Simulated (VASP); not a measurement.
# Ca5Mg (P-62m) in VASP: single point with LDA

Aim: the single point of Ca5Mg with LDA.

All numbers are computed with VASP 6.6.1; they aren't measurements. Logs are shortened: lines on timing, memory, paths and dates and some standing lists are left out, and cuts for length are marked.

### 1 The cell of the first run

It takes space group P-62m (No. 189, hexagonal). The conventional cell has a = 6.476 Å, b = 6.476 Å, c = 6.111 Å, α = 90.00°, β = 90.00°, γ = 120.00°. Within 4.7 Å of Ca (site symmetry m2m) lie 10 Ca at 3.61 to 3.80 Å and 2 Mg at 3.70 Å. Within 4.9 Å of Ca (site symmetry -6) lie 9 Ca at 3.74 to 3.76 Å and 3 Mg at 3.74 Å. Mg (site symmetry -62m) has 12 Ca at 3.70 to 3.74 Å within 4.9 Å.

### 2 Single point, LDA

Input file POSCAR:

```
Ca5Mg
1.0
    6.4762770878      0.0000000000      0.0000000000
   -3.2381385439      5.6086204800      0.0000000000
    0.0000000000      0.0000000000      6.1108478303
Ca Mg
5 1
Direct
    0.6779638168      0.0000000000      0.5000000000
    0.3220361832      0.3220361832      0.5000000000
    0.0000000000      0.6779638168      0.5000000000
    0.6666666667      0.3333333333      0.0000000000
    0.3333333333      0.6666666667      0.0000000000
    0.0000000000      0.0000000000      0.0000000000
```

Input file INCAR.step1:

```
PREC = Accurate
ENCUT = 520
EDIFF = 1E-6
ISMEAR = 1
SIGMA = 0.1
LREAL = F
LASPH = T
NELM = 80
ALGO = Normal
ISIF = 2
LWAVE = F
LCHARG = T
GGA = CA
NBANDS = 35
```

Input file KPOINTS.step1:

```
Automatic mesh
0
Gamma
  5 5 4
```

Input file INCAR.step2:

```
PREC = Accurate
ENCUT = 520
EDIFF = 1E-6
ISMEAR = -5
SIGMA = 0.1
LREAL = F
LASPH = T
NELM = 80
ALGO = Normal
ISIF = 2
LWAVE = F
LCHARG = F
GGA = CA
LORBIT = 11
NBANDS = 35
NEDOS = 2001
ICHARG = 11
```

Input file KPOINTS.step2:

```
Automatic mesh
0
Gamma
  8 8 6
```

Potentials or basis: VASP PAW LDA potentials, release 64 (Ca_sv, Mg).

The run is started by

```bash
$ cat potpaw_LDA.64/Ca_sv/POTCAR potpaw_LDA.64/Mg/POTCAR > POTCAR
$ cp INCAR.step1 INCAR
$ cp KPOINTS.step1 KPOINTS
$ mpirun -np 1 vasp_std > vasp.out
$ cp INCAR.step2 INCAR
$ cp KPOINTS.step2 KPOINTS
$ mpirun -np 1 vasp_std > vasp.out
```

OUTCAR:

```text
PREC = Accurate
   ENCUT = 520
   EDIFF = 1E-6
   ISMEAR = -5
   LREAL = F
   LASPH = T
   NELM = 80
   ISIF = 2
   GGA = CA
   LORBIT = 11
   ICHARG = 11

 ion  position               nearest neighbor table
   1  0.678  0.000  0.500-
   2  0.322  0.322  0.500-
   3  0.000  0.678  0.500-
   4  0.667  0.333  0.000-
   5  0.333  0.667  0.000-
   6  0.000  0.000  0.000-

  LATTYP: Found a hexagonal cell.
 ALAT       =     6.4762770878
 C/A-ratio  =     0.9435741781

  Lattice vectors:

 A1 = (   6.4762770878,   0.0000000000,   0.0000000000)
 A2 = (  -3.2381385439,   5.6086204800,   0.0000000000)
 A3 = (   0.0000000000,   0.0000000000,   6.1108478303)

Analysis of symmetry for initial positions (statically):
=====================================================================
 Subroutine PRICEL returns:
 Original cell was already a primitive cell.

 Routine SETGRP: Setting up the symmetry group for a
 hexagonal supercell.

 Subroutine GETGRP returns: Found 12 space group operations
 (whereof 12 operations were pure point group operations)
 out of a pool of 24 trial point group operations.

The static configuration has the point symmetry D_3h.

Analysis of symmetry for dynamics (positions and initial velocities):
=====================================================================
 Subroutine PRICEL returns:
 Original cell was already a primitive cell.

 Routine SETGRP: Setting up the symmetry group for a
 hexagonal supercell.

 Subroutine GETGRP returns: Found 12 space group operations
 (whereof 12 operations were pure point group operations)
 out of a pool of 24 trial point group operations.

The dynamic configuration has the point symmetry D_3h.

 Subroutine INISYM returns: Found 12 space group operations
 (whereof 12 operations are pure point group operations),
 and found     1 'primitive' translations

----------------------------------------------------------------------------------------

                                     Primitive cell

  volume of cell :     221.9642

  direct lattice vectors                    reciprocal lattice vectors
     6.476277088  0.000000000  0.000000000     0.154409700  0.089148482  0.000000000
    -3.238138544  5.608620480  0.000000000     0.000000000  0.178296963  0.000000000
[... 98 lines left out ...]
   NSW    =      0    number of steps for IOM
   IBRION =     -1    ionic relax: 0-MD 1-quasi-New 2-CG
   NFREE  =      0    steps in history (QN), initial steepest desc. (CG)
   ISIF   =      2    stress and relaxation
   ISYM   =      2    0-nonsym 1-usesym 2-fastsym
   POTIM  = 0.5000    time-step for ionic-motion
   TEBEG  =    0.0;   TEEND  =   0.0 temperature during run
   PSTRESS=    0.0 pullay stress
   NELECT =      52.0000    total number of electrons
   NUPDOWN=      -1.0000    fix difference up-down
   EMIN   =  10.00;   EMAX   =-10.00  energy-range for DOS
   EFERMI =   0.00;   METHOD = LEGACY
   ISMEAR =    -5;   SIGMA  =   0.10  broadening in eV -4-tet -1-fermi 0-gaus
   EFERMI_NEDOS =   21; number of points for ismear=-14 and -15
   IALGO  =     38    algorithm
   IMIX   =      4    mixing-type and parameters
     AMIX     =   0.40;   BMIX     =  1.00
     AMIX_MAG =   1.60;   BMIX_MAG =  1.00
  volume/ion in A,a.u.               =      36.99       249.65
  Fermi-wavevector in a.u.,A,eV,Ry     =   1.009210  1.907131 13.857605  1.018505
  Thomas-Fermi vector in A             =   2.142125
   LORBIT       =     11    0 simple, 1 ext, 2 COOP (PROOUT), +10 PAW based schemes
   GGA     = CA    functional components
   LHFCALC =     F    Hartree Fock is set to
   AEXX    =    0.0000 exact exchange contribution
   IVDW    =     0    specifies the selected vdW correction
   LEPSILON=     F    determine dielectric tensor
   LRPA    =     F    only Hartree local field effects (RPA)
 non-spin polarized calculation
 Fermi weights with tetrahedron method with Bloechl corrections
  energy-cutoff  :      520.00
  volume of cell :      221.96
 maximum number of plane-waves:      6008

 number of electron      52.0000002 magnetization

 Free energy of the ion-electron system (eV)
  ---------------------------------------------------
  ext. energy  EPLUGINS =         0.00000000
  ---------------------------------------------------
  free energy    TOTEN  =       -12.87898644 eV

  energy without entropy =      -12.87898644  energy(sigma->0) =      -12.87898644

 E-fermi :   2.1183     XC(G=0):  -8.2150

 val. band max:        2.1779274249   @ k =   0.2500   0.2500   0.0000
 cond. band min:       2.0545009281   @ k =   0.5000   0.0000   0.5000
 fundamental gap:     -0.1234264968
 Fermi energy:         2.1183150638

 k-point     1 :       0.0000    0.0000    0.0000
  band No.  band energies     occupation
      1     -39.4083      2.00000
      2     -39.3939      2.00000
      3     -39.3154      2.00000
      4     -39.2954      2.00000
      5     -39.2954      2.00000
      6     -20.7536      2.00000
[... 901 lines left out ...]
     34       3.7304      0.00000
     35       3.8456      0.00000

 [... further k-points ...]
[... 5 lines left out ...]
  --------------------------------------------------------------------------------------
  -------------------------------------------------------------------------------------
  Total       -1.7212632     -1.7212632     -1.5855440      0.0000000      0.0000000     -0.0000000
  in kB      -12.4243860    -12.4243860    -11.4447405      0.0000000      0.0000000     -0.0000000
  external PRESSURE =     -12.0978375 kB  Pullay stress =       0.0000000 kB

 VOLUME and BASIS-vectors are now :
 -----------------------------------------------------------------------------
  energy-cutoff  :      520.00
  volume of cell :      221.96
      direct lattice vectors                 reciprocal lattice vectors
     6.476277088  0.000000000  0.000000000     0.154409700  0.089148482  0.000000000
    -3.238138544  5.608620480  0.000000000     0.000000000  0.178296963  0.000000000
     0.000000000  0.000000000  6.110847830     0.000000000  0.000000000  0.163643414

 POSITION                                       TOTAL-FORCE (eV/Angst)
 -----------------------------------------------------------------------------------
      4.39068      0.00000      3.05542        -0.014316      0.000000      0.000000
      1.04280      1.80618      3.05542         0.007158      0.012398     -0.000000
     -2.19534      3.80244      3.05542         0.007158     -0.012398     -0.000000
      3.23814      1.86954      0.00000        -0.000000      0.000000     -0.000000
     -0.00000      3.73908      0.00000         0.000000     -0.000000     -0.000000
      0.00000      0.00000      0.00000        -0.000000      0.000000     -0.000000
 -----------------------------------------------------------------------------------
    total drift:                               -0.000000     -0.000000      0.000000

  FREE ENERGIE OF THE ION-ELECTRON SYSTEM (eV)
  ---------------------------------------------------
  free  energy   TOTEN  =       -12.8789864434 eV

  energy  without entropy=      -12.8789864434  energy(sigma->0) =      -12.87898644

 total charge

# of ion       s       p       d       tot
------------------------------------------
    1        2.094   5.823   0.198   8.114
    2        2.094   5.823   0.198   8.114
    3        2.094   5.823   0.198   8.114
    4        2.090   5.819   0.195   8.104
    5        2.090   5.819   0.195   8.104
    6        0.228   0.101   0.004   0.333
--------------------------------------------------
tot         10.687  29.208   0.987  40.883
```

Wall time 5.7 min (1 thread of Oxide Virtual Turin-like, shared host); peak memory 0.36 GiB.

What came out:

```yaml
Valence_electrons_inside_the_program's_atomic_spheres: Ca 8.11, 8.10 (each value once); Mg 0.33
```
